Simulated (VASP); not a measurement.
# AsRu (Pnma) in VASP: further runs

Runs on AsRu. Level: PBEsol. Tasks: single point, relaxation of shape and atoms at fixed volume.

All numbers are computed with VASP 6.6.1; they aren't measurements. Logs are shortened: lines on timing, memory, paths and dates and some standing lists are left out, and cuts for length are marked.

## (1) The cell of the first run

The structure is orthorhombic, space group Pnma (No. 62). The conventional cell has a = 5.717 Å, b = 3.454 Å, c = 6.390 Å, α = 90.00°, β = 90.00°, γ = 90.00°. Within 3.3 Å of As (site symmetry m) lie 6 Ru at 2.47 to 2.62 Å and 2 As at 3.00 Å. Within 3.3 Å of Ru (site symmetry m) lie 6 As at 2.47 to 2.62 Å and 4 Ru at 2.92 to 3.13 Å.

## (2) Single point, PBEsol (15.77 Å³/atom)

Contents of INCAR:

```
SYSTEM = AsRu
PREC = Accurate ; ENCUT = 520
EDIFF = 1E-7 ; ISMEAR = 0
SIGMA = 0.1 ; LREAL = .False.
LASPH = .True. ; NELM = 80
ALGO = Normal ; ISIF = 2
LWAVE = .False. ; LCHARG = .False.
GGA = PS ; NBANDS = 48
```

Contents of KPOINTS:

```
Automatic mesh
0
Gamma
  6 10 6
  0 0 0
```

Contents of POSCAR:

```
AsRu
1.0
    5.7169261400      0.0000000000      0.0000000000
    0.0000000000      3.4540583236      0.0000000000
    0.0000000000      0.0000000000      6.3900325040
As Ru
4 4
Direct
    0.6975937658      0.2500000000      0.0735431425
    0.3024062342      0.7500000000      0.9264568575
    0.1975937658      0.2500000000      0.4264568575
    0.8024062342      0.7500000000      0.5735431425
    0.4975865466      0.2500000000      0.7039012318
    0.5024134534      0.7500000000      0.2960987682
    0.9975865466      0.2500000000      0.7960987682
    0.0024134534      0.7500000000      0.2039012318
```

Potentials or basis: VASP PAW PBE potentials, release 64 (As, Ru_pv).

Command:

```console
cat potpaw_PBE.64/As/POTCAR potpaw_PBE.64/Ru_pv/POTCAR > POTCAR
mpirun -np 1 vasp_std > vasp.out
```

OUTCAR:

```text
SYSTEM = AsRu
   PREC = Accurate
   ENCUT = 520
   EDIFF = 1E-7
   ISMEAR = 0
   LREAL = .False.
   LASPH = .True.
   NELM = 80
   ISIF = 2
   GGA = PS

 ion  position               nearest neighbor table
   1  0.698  0.250  0.074-   7 2.47   6 2.50   6 2.50   8 2.59   8 2.59   5 2.62
   2  0.302  0.750  0.926-   8 2.47   5 2.50   5 2.50   7 2.59   7 2.59   6 2.62
   3  0.198  0.250  0.426-   5 2.47   8 2.50   8 2.50   6 2.59   6 2.59   7 2.62
   4  0.802  0.750  0.574-   6 2.47   7 2.50   7 2.50   5 2.59   5 2.59   8 2.62
   5  0.498  0.250  0.704-   3 2.47   2 2.50   2 2.50   4 2.59   4 2.59   1 2.62   7 2.92   7 2.92
                             6 3.13   6 3.13
   6  0.502  0.750  0.296-   4 2.47   1 2.50   1 2.50   3 2.59   3 2.59   2 2.62   8 2.92   8 2.92
                             5 3.13   5 3.13
   7  0.998  0.250  0.796-   1 2.47   4 2.50   4 2.50   2 2.59   2 2.59   3 2.62   5 2.92   5 2.92
                             8 3.13   8 3.13
   8  0.002  0.750  0.204-   2 2.47   3 2.50   3 2.50   1 2.59   1 2.59   4 2.62   6 2.92   6 2.92
                             7 3.13   7 3.13

  LATTYP: Found a simple orthorhombic cell.
 ALAT       =     3.4540583236
 B/A-ratio  =     1.6551330650
 C/A-ratio  =     1.8500071236

  Lattice vectors:

 A1 = (   0.0000000000,  -3.4540583236,   0.0000000000)
 A2 = (   5.7169261400,   0.0000000000,   0.0000000000)
 A3 = (   0.0000000000,   0.0000000000,   6.3900325040)

Analysis of symmetry for initial positions (statically):
=====================================================================
 Subroutine PRICEL returns:
 Original cell was already a primitive cell.

 Routine SETGRP: Setting up the symmetry group for a
 simple orthorhombic supercell.

 Subroutine GETGRP returns: Found  8 space group operations
 (whereof  2 operations were pure point group operations)
 out of a pool of  8 trial point group operations.

The static configuration has the point symmetry S_2 .
 The point group associated with its full space group is D_2h.

Analysis of symmetry for dynamics (positions and initial velocities):
=====================================================================
 Subroutine PRICEL returns:
 Original cell was already a primitive cell.

 Routine SETGRP: Setting up the symmetry group for a
 simple orthorhombic supercell.

 Subroutine GETGRP returns: Found  8 space group operations
 (whereof  2 operations were pure point group operations)
 out of a pool of  8 trial point group operations.

The dynamic configuration has the point symmetry S_2 .
 The point group associated with its full space group is D_2h.

 Subroutine INISYM returns: Found  8 space group operations
 (whereof  2 operations are pure point group operations),
 and found     1 'primitive' translations

----------------------------------------------------------------------------------------

                                     Primitive cell

  volume of cell :     126.1814

  direct lattice vectors                    reciprocal lattice vectors
     5.716926140  0.000000000  0.000000000     0.174919174  0.000000000  0.000000000
     0.000000000  3.454058324  0.000000000     0.000000000  0.289514509  0.000000000
     0.000000000  0.000000000  6.390032504     0.000000000  0.000000000  0.156493727

  length of vectors
     5.716926140  3.454058324  6.390032504     0.174919174  0.289514509  0.156493727

  position of ions in fractional coordinates (direct lattice)
     0.697593766  0.250000000  0.073543143
     0.302406234  0.750000000  0.926456857
     0.197593766  0.250000000  0.426456857
     0.802406234  0.750000000  0.573543143
     0.497586547  0.250000000  0.703901232
     0.502413453  0.750000000  0.296098768
     0.997586547  0.250000000  0.796098768
     0.002413453  0.750000000  0.203901232

  ion indices of the primitive-cell ions
   primitive index   ion index
                 1           1
                 2           2
                 3           3
                 4           4
                 5           5
                 6           6
                 7           7
                 8           8

----------------------------------------------------------------------------------------

 KPOINTS: Automatic mesh

Automatic generation of k-mesh.
 Grid dimensions read from file:
 generate k-points for:    6   10    6

 Generating k-lattice:

  Cartesian coordinates                     Fractional coordinates (reciprocal lattice)
     0.029153196  0.000000000  0.000000000     0.166666667  0.000000000  0.000000000
     0.000000000  0.028951451  0.000000000     0.000000000  0.100000000  0.000000000
     0.000000000  0.000000000  0.026082288     0.000000000  0.000000000  0.166666667

  Length of vectors
     0.029153196  0.028951451  0.026082288

  Shift w.r.t. Gamma in fractional coordinates (k-lattice)
     0.000000000  0.000000000  0.000000000

 Subroutine IBZKPT returns following result:
 ===========================================

 Found     96 irreducible k-points:

 Following reciprocal coordinates:
            Coordinates               Weight
  0.000000  0.000000  0.000000      1.000000
  0.166667  0.000000  0.000000      2.000000
  0.333333  0.000000  0.000000      2.000000
  0.500000  0.000000  0.000000      1.000000
  0.000000  0.100000  0.000000      2.000000
  0.166667  0.100000  0.000000      4.000000
[... 16 lines left out ...]
  0.333333  0.500000  0.000000      2.000000
  0.500000  0.500000  0.000000      1.000000
 [... further k-points ...]
   k-points           NKPTS =     96   k-points in BZ     NKDIM =     96   number of bands    NBANDS=     48
   number of dos      NEDOS =    301   number of ions     NIONS =      8
   total plane-waves  NPLWV =  64512
   dimension x,y,z NGX =    48 NGY =   28 NGZ =   48
   dimension x,y,z NGXF=    96 NGYF=   56 NGZF=   96
   ions per type =               4   4
   NGX,Y,Z   is equivalent  to a cutoff of  13.96, 13.48, 12.49 a.u.
   NGXF,Y,Z  is equivalent  to a cutoff of  27.92, 26.95, 24.98 a.u.
 SYSTEM =  AsRu
   PREC   = accura    normal or accurate (medium, high low for compatibility)
   ISTART =      0    job   : 0-new  1-cont  2-samecut
   ICHARG =      2    charge: 1-file 2-atom 10-const
   ISPIN  =      1    spin polarized calculation?
   LNONCOLLINEAR =      F non collinear calculations
   LSORBIT =      F    spin-orbit coupling
   LASPH  =      T    aspherical Exc in radial PAW
   ENCUT  =  520.0 eV  38.22 Ry    6.18 a.u.  10.63  6.42 11.88*2*pi/ulx,y,z
   NELM   =     80;   NELMIN=  2; NELMDL= -5     # of ELM steps
   EDIFF  = 0.1E-06   stopping-criterion for ELM
   LREAL  =      F    real-space projection
   EDIFFG = 0.1E-05   stopping-criterion for IOM
   NSW    =      0    number of steps for IOM
   IBRION =     -1    ionic relax: 0-MD 1-quasi-New 2-CG
   NFREE  =      0    steps in history (QN), initial steepest desc. (CG)
   ISIF   =      2    stress and relaxation
   ISYM   =      2    0-nonsym 1-usesym 2-fastsym
   POTIM  = 0.5000    time-step for ionic-motion
   TEBEG  =    0.0;   TEEND  =   0.0 temperature during run
   PSTRESS=    0.0 pullay stress
   NELECT =      76.0000    total number of electrons
   NUPDOWN=      -1.0000    fix difference up-down
   EMIN   =  10.00;   EMAX   =-10.00  energy-range for DOS
   EFERMI =   0.00;   METHOD = LEGACY
   ISMEAR =     0;   SIGMA  =   0.10  broadening in eV -4-tet -1-fermi 0-gaus
   EFERMI_NEDOS =   21; number of points for ismear=-14 and -15
   IALGO  =     38    algorithm
   IMIX   =      4    mixing-type and parameters
     AMIX     =   0.40;   BMIX     =  1.00
     AMIX_MAG =   1.60;   BMIX_MAG =  1.00
  volume/ion in A,a.u.               =      15.77       106.44
  Fermi-wavevector in a.u.,A,eV,Ry     =   1.382550  2.612641 26.006790  1.911445
  Thomas-Fermi vector in A             =   2.507231
   LORBIT       =      0    0 simple, 1 ext, 2 COOP (PROOUT), +10 PAW based schemes
   GGA     = PS    functional components
   LHFCALC =     F    Hartree Fock is set to
   AEXX    =    0.0000 exact exchange contribution
   IVDW    =     0    specifies the selected vdW correction
   LEPSILON=     F    determine dielectric tensor
   LRPA    =     F    only Hartree local field effects (RPA)
 non-spin polarized calculation
 Gauss-broadening in eV      SIGMA  =   0.10
  energy-cutoff  :      520.00
  volume of cell :      126.18
 maximum number of plane-waves:      3439
 NGX is ok and might be reduce to    48
   NGX = 21   NGY = 13   NGZ = 23

 number of electron      75.9999995 magnetization

 Free energy of the ion-electron system (eV)
  ---------------------------------------------------
  ext. energy  EPLUGINS =         0.00000000
  ---------------------------------------------------
  free energy    TOTEN  =       -63.11615594 eV

  energy without entropy =      -63.07937605  energy(sigma->0) =      -63.09776600

 E-fermi :   9.1164     XC(G=0): -12.3847

 val. band max:        9.1153133045   @ k =   0.0000   0.5000   0.5000
 cond. band min:       9.1206592849   @ k =   0.3333   0.5000   0.3333
 fundamental gap:      0.0053459804
 Fermi energy:         9.1164449985

 k-point     1 :       0.0000    0.0000    0.0000
  band No.  band energies     occupation
      1     -33.4197      2.00000
      2     -33.4030      2.00000
      3     -33.2090      2.00000
      4     -33.2035      2.00000
      5     -33.1988      2.00000
      6     -33.1722      2.00000
[... 40 lines left out ...]
     47      14.0794      0.00000
     48      14.5654      0.00000

 k-point     2 :       0.1667    0.0000    0.0000
  band No.  band energies     occupation
      1     -33.4041      2.00000
      2     -33.3875      2.00000
      3     -33.2137      2.00000
      4     -33.2061      2.00000
      5     -33.1969      2.00000
      6     -33.1873      2.00000
[... 1114 lines left out ...]
 k-point    24 :       0.5000    0.5000    0.0000
  band No.  band energies     occupation
      1     -33.2892      2.00000
      2     -33.2892      2.00000
      3     -33.2892      2.00000
      4     -33.2892      2.00000
      5     -33.2239      2.00000
      6     -33.2239      2.00000
[... 40 lines left out ...]
     47      13.6868      0.00000
     48      13.6868      0.00000

 [... further k-points ...]

------------------------ aborting loop because EDIFF is reached ----------------------------------------

  FORCE on cell =-STRESS in cart. coord.  units (eV):
  Direction    XX          YY          ZZ          XY          YZ          ZX
  --------------------------------------------------------------------------------------
  -------------------------------------------------------------------------------------
  Total       -7.3045422     -7.3168120     -7.3258908     -0.0000000      0.0000000      0.0000000
  in kB      -92.7487939    -92.9045890    -93.0198652     -0.0000000      0.0000000      0.0000000
  external PRESSURE =     -92.8910827 kB  Pullay stress =       0.0000000 kB

 VOLUME and BASIS-vectors are now :
 -----------------------------------------------------------------------------
  energy-cutoff  :      520.00
  volume of cell :      126.18
      direct lattice vectors                 reciprocal lattice vectors
     5.716926140  0.000000000  0.000000000     0.174919174  0.000000000  0.000000000
     0.000000000  3.454058324  0.000000000     0.000000000  0.289514509  0.000000000
     0.000000000  0.000000000  6.390032504     0.000000000  0.000000000  0.156493727

 POSITION                                       TOTAL-FORCE (eV/Angst)
 -----------------------------------------------------------------------------------
      3.98809      0.86351      0.46994        -0.004001     -0.000000     -0.002580
      1.72883      2.59054      5.92009         0.004001     -0.000000      0.002580
      1.12963      0.86351      2.72507        -0.004001     -0.000000      0.002580
      4.58730      2.59054      3.66496         0.004001     -0.000000     -0.002580
      2.84467      0.86351      4.49795         0.004502     -0.000000     -0.002782
      2.87226      2.59054      1.89208        -0.004502      0.000000      0.002782
      5.70313      0.86351      5.08710         0.004502     -0.000000      0.002782
      0.01380      2.59054      1.30294        -0.004502      0.000000     -0.002782
 -----------------------------------------------------------------------------------
    total drift:                               -0.000000      0.000000      0.000000

  FREE ENERGIE OF THE ION-ELECTRON SYSTEM (eV)
  ---------------------------------------------------
  free  energy   TOTEN  =       -63.1161559427 eV

  energy  without entropy=      -63.0793760526  energy(sigma->0) =      -63.09776600
```

It took 8.4 min on 1 thread of Intel Xeon Platinum 8259CL at 2.50GHz (Skylake/Cascade Lake), shared host; peak memory 0.54 GiB.

What came out:

```
Free energy            : -63.1162 eV
Pressure               : -9.3 GPa
Largest force          : 0.005 eV/Å
Band gap on the k mesh : zero (bands 38 and 39 overlap by 0.28 eV)
```

Forces on the atoms (eV/Å):
```
As  -0.004  0.000 -0.003
As   0.004  0.000  0.003
As  -0.004  0.000  0.003
As   0.004  0.000 -0.003
Ru   0.005  0.000 -0.003
Ru  -0.005  0.000  0.003
Ru   0.005  0.000  0.003
Ru  -0.005  0.000 -0.003
```

Caveat: the cell stands under tension; the PAW data sets were made with another functional, which shifts forces and pressure a little.

## (3) Relaxation of shape and atoms at fixed volume, PBEsol (15.33 Å³/atom)

This run uses another cell than the first one, of 15.33 Å³/atom.

Contents of INCAR:

```
SYSTEM = AsRu
  PREC = Accurate
  ENCUT = 600
  EDIFF = 1E-6
  ISMEAR = 0
  SIGMA = 0.1
  LREAL = .FALSE.
  LASPH = .TRUE.
  NELM = 60
  ALGO = Fast
  ISIF = 4
  LWAVE = .FALSE.
  LCHARG = .FALSE.
  GGA = PS
  IBRION = 2
  NSW = 50
  EDIFFG = -0.01
```

Contents of KPOINTS:

```
Automatic mesh
0
G
  6 10 6
  0 0 0
```

Contents of POSCAR:

```
AsRu
1.0
    5.7515906145      0.0000000000      0.0000000000
    0.0000000000      3.3234701515      0.0000000000
    0.0000000000      0.0000000000      6.4142655381
As Ru
4 4
Direct
    0.6957677287      0.2500000000      0.0675259111
    0.3042322713      0.7500000000      0.9324740889
    0.1957677287      0.2500000000      0.4324740889
    0.8042322713      0.7500000000      0.5675259111
    0.5016885982      0.2500000000      0.7028389585
    0.4983114018      0.7500000000      0.2971610415
    1.0016885982      0.2500000000      0.7971610415
   -0.0016885982      0.7500000000      0.2028389585
```

Potentials or basis: VASP PAW PBE potentials, release 64 (As, Ru_pv).

Command:

```console
cat potpaw_PBE.64/As/POTCAR potpaw_PBE.64/Ru_pv/POTCAR > POTCAR
mpirun -np 1 vasp_std > vasp.out
```

It took 78 min on 1 thread of Oxide Virtual Turin-like, shared host; peak memory 0.58 GiB.

The run converged. Its results:

```yaml
Free_energy: -63.2780 eV
Energy_gained_by_relaxing: 1.0 meV/atom
Ionic_steps: 8
Pressure_after_relaxing: -5.0 GPa
Largest_force_after_relaxing: 0.006 eV/Å
Band_gap_on_the_k_mesh: zero (bands 38 and 39 overlap by 0.35 eV)
```

Forces in eV/Å, atoms in the order of the input:
```
As  -0.004  0.000  0.005
As   0.004  0.000 -0.005
As  -0.004  0.000 -0.005
As   0.004  0.000  0.005
Ru   0.004  0.000  0.002
Ru  -0.004  0.000 -0.002
Ru   0.004  0.000 -0.002
Ru  -0.004  0.000  0.002
```

Stress tensor (GPa, compression positive):
```
-5.03  0.00  0.00
 0.00 -4.94  0.00
 0.00  0.00 -5.05
```

The path:
| step | energy change (eV) | largest force (eV/Å) | pressure (GPa) | volume (Å³) |
| --- | --- | --- | --- | --- |
| 1 | 0.0000 | 0.0904 | -5.67 | 122.61 |
| 2 | -0.0037 | 0.0592 | -5.47 | 122.61 |
| 3 | -0.0057 | 0.0859 | -5.13 | 122.61 |
| 4 | -0.0057 | 0.0797 | -5.17 | 122.61 |
| 5 | -0.0068 | 0.0321 | -5.10 | 122.61 |
| 6 | -0.0070 | 0.0396 | -5.05 | 122.61 |
| 7 | -0.0075 | 0.0107 | -5.04 | 122.61 |
| 8 | -0.0077 | 0.0059 | -5.01 | 122.61 |

Final structure:
```
As Ru
1.0
     5.71669    0.00000    0.00000
     0.00000    3.36103    0.00000
     0.00000    0.00000    6.38132
As Ru
4 4
Direct
  0.69675 0.25000 0.06980
  0.30325 0.75000 0.93020
  0.19675 0.25000 0.43020
  0.80325 0.75000 0.56980
  0.50021 0.25000 0.70342
  0.49979 0.75000 0.29657
  0.00021 0.25000 0.79657
  0.99979 0.75000 0.20343
```

Levels at points of the mesh, in eV from the Fermi level:
| k point | band 36 | band 37 | band 38 | band 39 | band 40 | band 41 |
| --- | --- | --- | --- | --- | --- | --- |
| (0.00, 0.00, 0.00) | -0.83 | -0.78 | -0.36 | -0.26 | 0.77 | 1.14 |
| (0.50, 0.00, 0.00) | -0.67 | -0.58 | -0.58 | 0.38 | 0.38 | 2.29 |
| (0.00, 0.50, 0.00) | -0.81 | -0.14 | -0.14 | 0.16 | 0.16 | 1.39 |
| (0.50, 0.50, 0.00) | -0.40 | 0.01 | 0.01 | 0.01 | 0.01 | 1.48 |
| (0.00, 0.00, 0.50) | -1.14 | -0.62 | -0.62 | 1.46 | 1.46 | 1.77 |
| (0.50, 0.00, 0.50) | -1.01 | -0.39 | -0.39 | 1.35 | 1.35 | 1.39 |
| (0.00, 0.50, 0.50) | -0.86 | -0.05 | -0.05 | 0.00 | 0.00 | 1.32 |
| (0.50, 0.50, 0.50) | -0.81 | -0.01 | -0.01 | -0.01 | -0.01 | 2.47 |

Caveat: the PAW data sets were made with another functional, which shifts forces and pressure a little.

(Continued in part 2 of 2.)
